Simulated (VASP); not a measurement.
# YbMn2As2 (P-3m1) in VASP: single point with PBEsol

Aim: the single point of YbMn2As2 with PBEsol.

All numbers are computed with VASP 6.6.1; they aren't measurements. Logs are shortened: lines on timing, memory, paths and dates and some standing lists are left out, and cuts for length are marked.

## (1) The cell of the first run

The structure is trigonal, space group P-3m1 (No. 164). The conventional cell has a = 3.877 Å, b = 3.877 Å, c = 6.680 Å, α = 90.00°, β = 90.00°, γ = 120.00°. Within 3.7 Å of Yb (site symmetry -3m) lie 6 As at 2.84 Å and 6 Mn at 3.40 Å. Mn (site symmetry 3m) has 4 As at 2.37 to 2.38 Å and 3 Mn at 2.73 Å within 3.1 Å. Within 3.1 Å of As (site symmetry 3m) lie 4 Mn at 2.37 to 2.38 Å and 3 Yb at 2.84 Å.

## (2) Single point, PBEsol, collinear spin, ferromagnetic start

Contents of INCAR:

```
ALGO = Normal
EDIFF = 1E-7
ENCUT = 520
GGA = PS
ISIF = 2
ISMEAR = 0
ISPIN = 2
LASPH = T
LCHARG = T
LELF = T
LMAXMIX = 6
LORBIT = 11
LREAL = F
LVHAR = T
LWAVE = F
MAGMOM = 0 3.71 3.71 0 0
NBANDS = 42
NELM = 150
PREC = Accurate
SIGMA = 0.1
```

Contents of KPOINTS:

```
k-points
0
Gamma
  6 6 4
```

Contents of POSCAR:

```
YbMn2As2
1.0
    3.8770235838      0.0000000000      0.0000000000
   -1.9385117919      3.3576009147      0.0000000000
    0.0000000000      0.0000000000      6.6803131513
Yb Mn As
1 2 2
Direct
    0.0000000000      0.0000000000      0.0000000000
    0.3333333333      0.6666666667      0.6170334524
    0.6666666667      0.3333333333      0.3829665476
    0.3333333333      0.6666666667      0.2624414678
    0.6666666667      0.3333333333      0.7375585322
```

Potentials or basis: VASP PAW PBE potentials, release 64 (Yb, Mn_pv, As).

Launch:

```bash
$ cat potpaw_PBE.64/Yb/POTCAR potpaw_PBE.64/Mn_pv/POTCAR potpaw_PBE.64/As/POTCAR > POTCAR
$ mpirun -np 1 vasp_std > vasp.out
```

OUTCAR:

```text
EDIFF = 1E-7
   ENCUT = 520
   GGA = PS
   ISIF = 2
   ISMEAR = 0
   ISPIN = 2
   LASPH = T
   LORBIT = 11
   LREAL = F
   NELM = 150
   PREC = Accurate

 ion  position               nearest neighbor table
   1  0.000  0.000  0.000-   4 2.84   5 2.84   5 2.84   4 2.84   5 2.84   4 2.84   2 3.40   3 3.40
                             2 3.40   3 3.40   3 3.40   2 3.40
   2  0.333  0.667  0.617-   4 2.37   5 2.38   5 2.38   5 2.38   3 2.73   3 2.73   3 2.73   1 3.40
                             1 3.40   1 3.40
   3  0.667  0.333  0.383-   5 2.37   4 2.38   4 2.38   4 2.38   2 2.73   2 2.73   2 2.73   1 3.40
                             1 3.40   1 3.40
   4  0.333  0.667  0.262-   2 2.37   3 2.38   3 2.38   3 2.38   1 2.84   1 2.84   1 2.84
   5  0.667  0.333  0.738-   3 2.37   2 2.38   2 2.38   2 2.38   1 2.84   1 2.84   1 2.84

  LATTYP: Found a hexagonal cell.
 ALAT       =     3.8770235838
 C/A-ratio  =     1.7230519771

  Lattice vectors:

 A1 = (   3.8770235838,   0.0000000000,   0.0000000000)
 A2 = (  -1.9385117919,   3.3576009147,   0.0000000000)
 A3 = (   0.0000000000,   0.0000000000,   6.6803131513)

Analysis of symmetry for initial positions (statically):
=====================================================================
 Subroutine PRICEL returns:
 Original cell was already a primitive cell.

 Routine SETGRP: Setting up the symmetry group for a
 hexagonal supercell.

 Subroutine GETGRP returns: Found 12 space group operations
 (whereof 12 operations were pure point group operations)
 out of a pool of 24 trial point group operations.

The static configuration has the point symmetry D_3d.

Analysis of symmetry for dynamics (positions and initial velocities):
=====================================================================
 Subroutine PRICEL returns:
 Original cell was already a primitive cell.

 Routine SETGRP: Setting up the symmetry group for a
 hexagonal supercell.

 Subroutine GETGRP returns: Found 12 space group operations
 (whereof 12 operations were pure point group operations)
 out of a pool of 24 trial point group operations.

The dynamic configuration has the point symmetry D_3d.

Analysis of structural, dynamic, and magnetic symmetry:
=====================================================================
 Subroutine PRICEL returns:
 Original cell was already a primitive cell.

 Routine SETGRP: Setting up the symmetry group for a
 hexagonal supercell.
[... 141 lines left out ...]
 spin polarized calculation
 Gauss-broadening in eV      SIGMA  =   0.10
  energy-cutoff  :      520.00
  volume of cell :       86.96
 maximum number of plane-waves:      2367
 NGX is ok and might be reduce to    30
   NGX = 15   NGY = 15   NGZ = 25

 number of electron      60.0000026 magnetization       4.2826380

 Free energy of the ion-electron system (eV)
  ---------------------------------------------------
  ext. energy  EPLUGINS =         0.00000000
  ---------------------------------------------------
  free energy    TOTEN  =       -36.16832126 eV

  energy without entropy =      -36.14653658  energy(sigma->0) =      -36.15742892

 E-fermi :   5.7708     XC(G=0): -11.5702

 val. band max:        5.7639657675   @ k =   0.1667   0.0000   0.0000
 cond. band min:       5.7768820093   @ k =   0.0000   0.3333   0.2500
 fundamental gap:      0.0129162418
 Fermi energy:         5.7708395361

 spin component 1

 k-point     1 :       0.0000    0.0000    0.0000
  band No.  band energies     occupation
      1     -45.5339      1.00000
      2     -43.0456      1.00000
      3     -43.0456      1.00000
      4     -42.9824      1.00000
      5     -42.9824      1.00000
      6     -42.8821      1.00000
[... 1069 lines left out ...]
     41      12.6420      0.00000
     42      13.1565      0.00000
 Fermi energy:         5.7708395361

 spin component 2

 k-point     1 :       0.0000    0.0000    0.0000
  band No.  band energies     occupation
      1     -45.5966      1.00000
      2     -40.7139      1.00000
      3     -40.6514      1.00000
      4     -40.6307      1.00000
      5     -40.6307      1.00000
      6     -40.5602      1.00000
[... 1069 lines left out ...]
     41      12.8841      0.00000
     42      13.3531      0.00000

------------------------ aborting loop because EDIFF is reached ----------------------------------------

  FORCE on cell =-STRESS in cart. coord.  units (eV):
  Direction    XX          YY          ZZ          XY          YZ          ZX
  --------------------------------------------------------------------------------------
  -------------------------------------------------------------------------------------
  Total        0.2359424      0.2359424      0.2501009      0.0000000      0.0000000     -0.0000000
  in kB        4.3470269      4.3470269      4.6078828      0.0000000      0.0000000     -0.0000000
  external PRESSURE =       4.4339788 kB  Pullay stress =       0.0000000 kB

 VOLUME and BASIS-vectors are now :
 -----------------------------------------------------------------------------
  energy-cutoff  :      520.00
  volume of cell :       86.96
      direct lattice vectors                 reciprocal lattice vectors
     3.877023584  0.000000000  0.000000000     0.257929821  0.148915852  0.000000000
    -1.938511792  3.357600915  0.000000000     0.000000000  0.297831703  0.000000000
     0.000000000  0.000000000  6.680313151     0.000000000  0.000000000  0.149693581

 POSITION                                       TOTAL-FORCE (eV/Angst)
 -----------------------------------------------------------------------------------
      0.00000      0.00000      0.00000         0.000000      0.000000      0.000000
     -0.00000      2.23840      4.12198        -0.000000     -0.000000     -0.005998
      1.93851      1.11920      2.55834        -0.000000      0.000000      0.005998
     -0.00000      2.23840      1.75319         0.000000     -0.000000     -0.006262
      1.93851      1.11920      4.92712         0.000000      0.000000      0.006262
 -----------------------------------------------------------------------------------
    total drift:                                0.000000     -0.000000      0.000000

  FREE ENERGIE OF THE ION-ELECTRON SYSTEM (eV)
  ---------------------------------------------------
  free  energy   TOTEN  =       -36.1683212576 eV

  energy  without entropy=      -36.1465365781  energy(sigma->0) =      -36.15742892

 total charge

# of ion       s       p       d       f       tot
--------------------------------------------------
    1        2.126   6.060   0.524  13.504  22.213
    2        0.313   6.297   5.181   0.000  11.791
    3        0.313   6.297   5.181   0.000  11.791
    4        1.200   1.664   0.076   0.000   2.940
    5        1.200   1.664   0.076   0.000   2.940
--------------------------------------------------
tot          5.152  21.982  11.039  13.504  51.676

 magnetization (x)

# of ion       s       p       d       f       tot
--------------------------------------------------
    1       -0.003  -0.007  -0.010  -0.133  -0.152
    2        0.017   0.020   2.201   0.000   2.237
    3        0.017   0.020   2.201   0.000   2.237
    4       -0.005  -0.090   0.011   0.000  -0.084
    5       -0.005  -0.090   0.011   0.000  -0.084
--------------------------------------------------
tot          0.021  -0.147   4.414  -0.133   4.154
```

stdout:

```text
POSCAR found type information on POSCAR YbMnAs
 POSCAR found :  3 types and       5 ions
 scaLAPACK will be used
 -----------------------------------------------------------------------------
|                                                                             |
|                                                                             |
|     You enforced a specific xc type in the INCAR file but a different       |
|     I HOPE YOU KNOW WHAT YOU ARE DOING!                                     |
|                                                                             |
 -----------------------------------------------------------------------------

 LDA part: xc-table for (Slater+PW92), standard interpolation
 POSCAR, INCAR and KPOINTS ok, starting setup
 FFT: planning ... GRIDC
 FFT: planning ... GRID_SOFT
 FFT: planning ... GRID
 WAVECAR not read
 entering main loop
```

Wall time 6.9 min (1 thread of Intel Xeon 6975P-C (Granite Rapids), shared host); peak memory 0.35 GiB.

What came out:

```
Free energy                                           : -36.1683 eV
Pressure                                              : 0.4 GPa
Largest force                                         : 0.006 eV/Å
Net moment                                            : 4.28 μB per cell
Site moments                                          : Yb -0.15; Mn +2.24; As -0.08 μB
Valence electrons inside the program's atomic spheres : Yb 22.21; Mn 11.79; As 2.94
```

Forces on the atoms (eV/Å):
```
Yb   0.000  0.000  0.000
Mn   0.000  0.000 -0.006
Mn   0.000  0.000  0.006
As   0.000  0.000 -0.006
As   0.000  0.000  0.006
```

Caveat: the PAW data sets were made with another functional, which shifts forces and pressure a little; spin-orbit coupling is left out, which moves the levels of the heavy elements; the run started ferromagnetic, and an antiferromagnetic order may lie lower in energy. The state reached can hang on the start; a lower one may exist.
